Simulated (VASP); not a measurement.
# Ti2SnC (P6_3/mmc) in VASP: further runs, part 2 of 2

VASP 6.6.1. Earlier steps stand in the parts before.

## 5. Single point, PBEsol (16.00 Å³/atom)

This run uses another cell than the first one, of 16.00 Å³/atom.

INCAR reads:

```
SYSTEM = Ti2SnC
ALGO = Normal
EDIFF = 1E-6
ENCUT = 600
GGA = PS
GGA_COMPAT = .FALSE.
ISIF = 2
ISMEAR = 0
LASPH = .TRUE.
LCHARG = .FALSE.
LREAL = .FALSE.
LWAVE = .FALSE.
NBANDS = 52
NELM = 120
PREC = Accurate
SIGMA = 0.1
```

KPOINTS reads:

```
k-points
0
G
  12 12 4
  0 0 0
```

POSCAR reads:

```
Ti2SnC
1.0
    3.2338431512      0.0000000000      0.0000000000
   -1.6169215756      2.8005903208      0.0000000000
    0.0000000000      0.0000000000     14.1304216140
Ti Sn C
4 2 2
Direct
    0.3333333333      0.6666666667      0.0777563175
    0.3333333333      0.6666666667      0.4222436825
    0.6666666667      0.3333333333      0.5777563175
    0.6666666667      0.3333333333      0.9222436825
    0.3333333333      0.6666666667      0.7500000000
    0.6666666667      0.3333333333      0.2500000000
    0.0000000000      0.0000000000      0.0000000000
    0.0000000000      0.0000000000      0.5000000000
```

Potentials or basis: VASP PAW PBE potentials, release 64 (Ti_sv, Sn_d, C).

The run is started by

```console
$ cat potpaw_PBE.64/Ti_sv/POTCAR potpaw_PBE.64/Sn_d/POTCAR potpaw_PBE.64/C/POTCAR > POTCAR
$ mpirun -np 1 vasp_std > vasp.out
```

OUTCAR:

```text
SYSTEM = Ti2SnC
   EDIFF = 1E-6
   ENCUT = 600
   GGA = PS
   ISIF = 2
   ISMEAR = 0
   LASPH = .TRUE.
   LREAL = .FALSE.
   NELM = 120
   PREC = Accurate

 ion  position               nearest neighbor table
   1  0.333  0.667  0.078-   7 2.17   7 2.17   7 2.17   4 2.88   4 2.88   4 2.88   6 3.07   6 3.07
                             6 3.07
   2  0.333  0.667  0.422-   8 2.17   8 2.17   8 2.17   3 2.88   3 2.88   3 2.88   6 3.07   6 3.07
                             6 3.07
   3  0.667  0.333  0.578-   8 2.17   8 2.17   8 2.17   2 2.88   2 2.88   2 2.88   5 3.07   5 3.07
                             5 3.07
   4  0.667  0.333  0.922-   7 2.17   7 2.17   7 2.17   1 2.88   1 2.88   1 2.88   5 3.07   5 3.07
                             5 3.07
   5  0.333  0.667  0.750-   3 3.07   4 3.07   3 3.07   4 3.07   3 3.07   4 3.07
   6  0.667  0.333  0.250-   1 3.07   2 3.07   1 3.07   2 3.07   1 3.07   2 3.07
   7  0.000  0.000  0.000-   1 2.17   4 2.17   4 2.17   1 2.17   4 2.17   1 2.17
   8  0.000  0.000  0.500-   2 2.17   3 2.17   3 2.17   2 2.17   3 2.17   2 2.17

  LATTYP: Found a hexagonal cell.
 ALAT       =     3.2338431512
 C/A-ratio  =     4.3695445182

  Lattice vectors:

 A1 = (   3.2338431512,   0.0000000000,   0.0000000000)
 A2 = (  -1.6169215756,   2.8005903208,   0.0000000000)
 A3 = (   0.0000000000,   0.0000000000,  14.1304216140)

Analysis of symmetry for initial positions (statically):
=====================================================================
 Subroutine PRICEL returns:
 Original cell was already a primitive cell.

 Routine SETGRP: Setting up the symmetry group for a
 hexagonal supercell.

 Subroutine GETGRP returns: Found 24 space group operations
 (whereof 12 operations were pure point group operations)
 out of a pool of 24 trial point group operations.

The static configuration has the point symmetry D_3d.
 The point group associated with its full space group is D_6h.

Analysis of symmetry for dynamics (positions and initial velocities):
=====================================================================
 Subroutine PRICEL returns:
 Original cell was already a primitive cell.

 Routine SETGRP: Setting up the symmetry group for a
 hexagonal supercell.

 Subroutine GETGRP returns: Found 24 space group operations
 (whereof 12 operations were pure point group operations)
 out of a pool of 24 trial point group operations.

The dynamic configuration has the point symmetry D_3d.
 The point group associated with its full space group is D_6h.

 Subroutine INISYM returns: Found 24 space group operations
 (whereof 12 operations are pure point group operations),
 and found     1 'primitive' translations

----------------------------------------------------------------------------------------

                                     Primitive cell

  volume of cell :     127.9746

  direct lattice vectors                    reciprocal lattice vectors
     3.233843151  0.000000000  0.000000000     0.309229593  0.178533788  0.000000000
    -1.616921576  2.800590321  0.000000000     0.000000000  0.357067577  0.000000000
     0.000000000  0.000000000 14.130421614     0.000000000  0.000000000  0.070769297

  length of vectors
     3.233843151  3.233843151 14.130421614     0.357067577  0.357067577  0.070769297

  position of ions in fractional coordinates (direct lattice)
[... 71 lines left out ...]
  0.333333 -0.000000  0.250000     12.000000
 [... further k-points ...]
   k-points           NKPTS =     57   k-points in BZ     NKDIM =     57   number of bands    NBANDS=     52
   number of dos      NEDOS =    301   number of ions     NIONS =      8
   total plane-waves  NPLWV =  94080
   dimension x,y,z NGX =    28 NGY =   28 NGZ =  120
   dimension x,y,z NGXF=    56 NGYF=   56 NGZF=  240
   ions per type =               4   2   2
   NGX,Y,Z   is equivalent  to a cutoff of  14.39, 14.39, 14.12 a.u.
   NGXF,Y,Z  is equivalent  to a cutoff of  28.79, 28.79, 28.24 a.u.
 SYSTEM =  Ti2SnC
   PREC   = accura    normal or accurate (medium, high low for compatibility)
   ISTART =      0    job   : 0-new  1-cont  2-samecut
   ICHARG =      2    charge: 1-file 2-atom 10-const
   ISPIN  =      1    spin polarized calculation?
   LNONCOLLINEAR =      F non collinear calculations
   LSORBIT =      F    spin-orbit coupling
   LASPH  =      T    aspherical Exc in radial PAW
   ENCUT  =  600.0 eV  44.10 Ry    6.64 a.u.   6.46  6.46 28.22*2*pi/ulx,y,z
   NELM   =    120;   NELMIN=  2; NELMDL= -5     # of ELM steps
   EDIFF  = 0.1E-05   stopping-criterion for ELM
   LREAL  =      F    real-space projection
   EDIFFG = 0.1E-04   stopping-criterion for IOM
   NSW    =      0    number of steps for IOM
   IBRION =     -1    ionic relax: 0-MD 1-quasi-New 2-CG
   NFREE  =      0    steps in history (QN), initial steepest desc. (CG)
   ISIF   =      2    stress and relaxation
   ISYM   =      2    0-nonsym 1-usesym 2-fastsym
   POTIM  = 0.5000    time-step for ionic-motion
   TEBEG  =    0.0;   TEEND  =   0.0 temperature during run
   PSTRESS=    0.0 pullay stress
   NELECT =      84.0000    total number of electrons
   NUPDOWN=      -1.0000    fix difference up-down
   EMIN   =  10.00;   EMAX   =-10.00  energy-range for DOS
   EFERMI =   0.00;   METHOD = LEGACY
   ISMEAR =     0;   SIGMA  =   0.10  broadening in eV -4-tet -1-fermi 0-gaus
   EFERMI_NEDOS =   21; number of points for ismear=-14 and -15
   IALGO  =     38    algorithm
   IMIX   =      4    mixing-type and parameters
     AMIX     =   0.40;   BMIX     =  1.00
     AMIX_MAG =   1.60;   BMIX_MAG =  1.00
  volume/ion in A,a.u.               =      16.00       107.95
  Fermi-wavevector in a.u.,A,eV,Ry     =   1.422744  2.688596 27.540913  2.024200
  Thomas-Fermi vector in A             =   2.543415
   LORBIT       =      0    0 simple, 1 ext, 2 COOP (PROOUT), +10 PAW based schemes
   GGA     = PS    functional components
   LHFCALC =     F    Hartree Fock is set to
   AEXX    =    0.0000 exact exchange contribution
   IVDW    =     0    specifies the selected vdW correction
   LEPSILON=     F    determine dielectric tensor
   LRPA    =     F    only Hartree local field effects (RPA)
 non-spin polarized calculation
 Gauss-broadening in eV      SIGMA  =   0.10
  energy-cutoff  :      600.00
  volume of cell :      127.97
 maximum number of plane-waves:      4328
 NGX is ok and might be reduce to    28
   NGX = 13   NGY = 13   NGZ = 57

 number of electron      84.0000014 magnetization

 Free energy of the ion-electron system (eV)
  ---------------------------------------------------
  ext. energy  EPLUGINS =         0.00000000
  ---------------------------------------------------
  free energy    TOTEN  =       -67.22724228 eV

  energy without entropy =      -67.20294508  energy(sigma->0) =      -67.21509368

 E-fermi :   8.9190     XC(G=0): -11.6268

 val. band max:        8.9094296666   @ k =   0.2500   0.2500   0.0000
 cond. band min:       8.9279373891   @ k =   0.1667   0.0833   0.5000
 fundamental gap:      0.0185077225
 Fermi energy:         8.9190495820

 k-point     1 :       0.0000    0.0000    0.0000
  band No.  band energies     occupation
      1     -48.0033      2.00000
      2     -48.0033      2.00000
      3     -47.9310      2.00000
      4     -47.9310      2.00000
      5     -24.6006      2.00000
      6     -24.5991      2.00000
[... 1309 lines left out ...]
     51      10.9154      0.00000
     52      11.1658      0.00000

 [... further k-points ...]

------------------------ aborting loop because EDIFF is reached ----------------------------------------

  FORCE on cell =-STRESS in cart. coord.  units (eV):
  Direction    XX          YY          ZZ          XY          YZ          ZX
  --------------------------------------------------------------------------------------
  -------------------------------------------------------------------------------------
  Total       -8.7818145     -8.7818145     -8.7912440      0.0000000      0.0000000      0.0000000
  in kB     -109.9439126   -109.9439126   -110.0619642      0.0000000      0.0000000      0.0000000
  external PRESSURE =    -109.9832631 kB  Pullay stress =       0.0000000 kB

 VOLUME and BASIS-vectors are now :
 -----------------------------------------------------------------------------
  energy-cutoff  :      600.00
  volume of cell :      127.97
      direct lattice vectors                 reciprocal lattice vectors
     3.233843151  0.000000000  0.000000000     0.309229593  0.178533788  0.000000000
    -1.616921576  2.800590321  0.000000000     0.000000000  0.357067577  0.000000000
     0.000000000  0.000000000 14.130421614     0.000000000  0.000000000  0.070769297

 POSITION                                       TOTAL-FORCE (eV/Angst)
 -----------------------------------------------------------------------------------
     -0.00000      1.86706      1.09873        -0.000000      0.000000      0.018589
     -0.00000      1.86706      5.96648         0.000000      0.000000     -0.018589
      1.61692      0.93353      8.16394        -0.000000     -0.000000      0.018589
      1.61692      0.93353     13.03169        -0.000000     -0.000000     -0.018589
     -0.00000      1.86706     10.59782         0.000000     -0.000000      0.000000
      1.61692      0.93353      3.53261         0.000000      0.000000      0.000000
      0.00000      0.00000      0.00000        -0.000000     -0.000000      0.000000
      0.00000      0.00000      7.06521        -0.000000     -0.000000      0.000000
 -----------------------------------------------------------------------------------
    total drift:                                0.000000     -0.000000      0.000000

  FREE ENERGIE OF THE ION-ELECTRON SYSTEM (eV)
  ---------------------------------------------------
  free  energy   TOTEN  =       -67.2272422794 eV

  energy  without entropy=      -67.2029450754  energy(sigma->0) =      -67.21509368
```

It took 4.7 min on 1 thread of Intel Xeon 6975P-C (Granite Rapids), shared host; peak memory 0.55 GiB.

What came out:

- Free energy: -67.2272 eV
- Pressure: -11.0 GPa
- Largest force: 0.019 eV/Å
- Band gap on the k mesh: zero (bands 42 and 43 overlap by 1.07 eV)

Forces in eV/Å, atoms in the order of the input:
```
Ti   0.000  0.000  0.019
Ti   0.000  0.000 -0.019
Ti   0.000  0.000  0.019
Ti   0.000  0.000 -0.019
Sn   0.000  0.000  0.000
Sn   0.000  0.000  0.000
C    0.000  0.000  0.000
C    0.000  0.000  0.000
```

Caveat: the cell stands under tension; the PAW data sets were made with another functional, which shifts forces and pressure a little; spin-orbit coupling is left out, which moves the levels of the heavy elements.

## 6. Summary

```csv
cell,gap on the mesh (eV),pressure (GPa),largest force (eV/Å)
"a = 3.006, b = 3.006, c = 13.079 Å, angles 90.0, 90.0, 120.0°, 8 atoms, atomic positions A",none,25.4,0.01
"a = 3.042, b = 3.042, c = 13.208 Å, angles 90.0, 90.0, 120.0°, 8 atoms, atomic positions A",none,17.4,0.01
"a = 3.170, b = 3.170, c = 13.695 Å, angles 90.0, 90.0, 120.0°, 8 atoms, atomic positions B",none,-3.9,0.23
"a = 3.234, b = 3.234, c = 14.130 Å, angles 90.0, 90.0, 120.0°, 8 atoms, atomic positions C",none,-11.0,0.02
```

Alike in all rows: task single point; level PBEsol; potentials or basis VASP PAW PBE potentials, release 64 (Ti_sv, Sn_d, C); no spin polarisation; k mesh 12 × 12 × 4; cutoff (eV) 600; smearing gaussian 0.1 eV.

Caveats: the PAW data sets were made with another functional, which shifts forces and pressure a little; spin-orbit coupling is left out, which moves the levels of the heavy elements; the cell stands under pressure (at least some runs); the cell stands under tension (at least some runs).

Absolute energies hang on the potentials; compare differences alone.
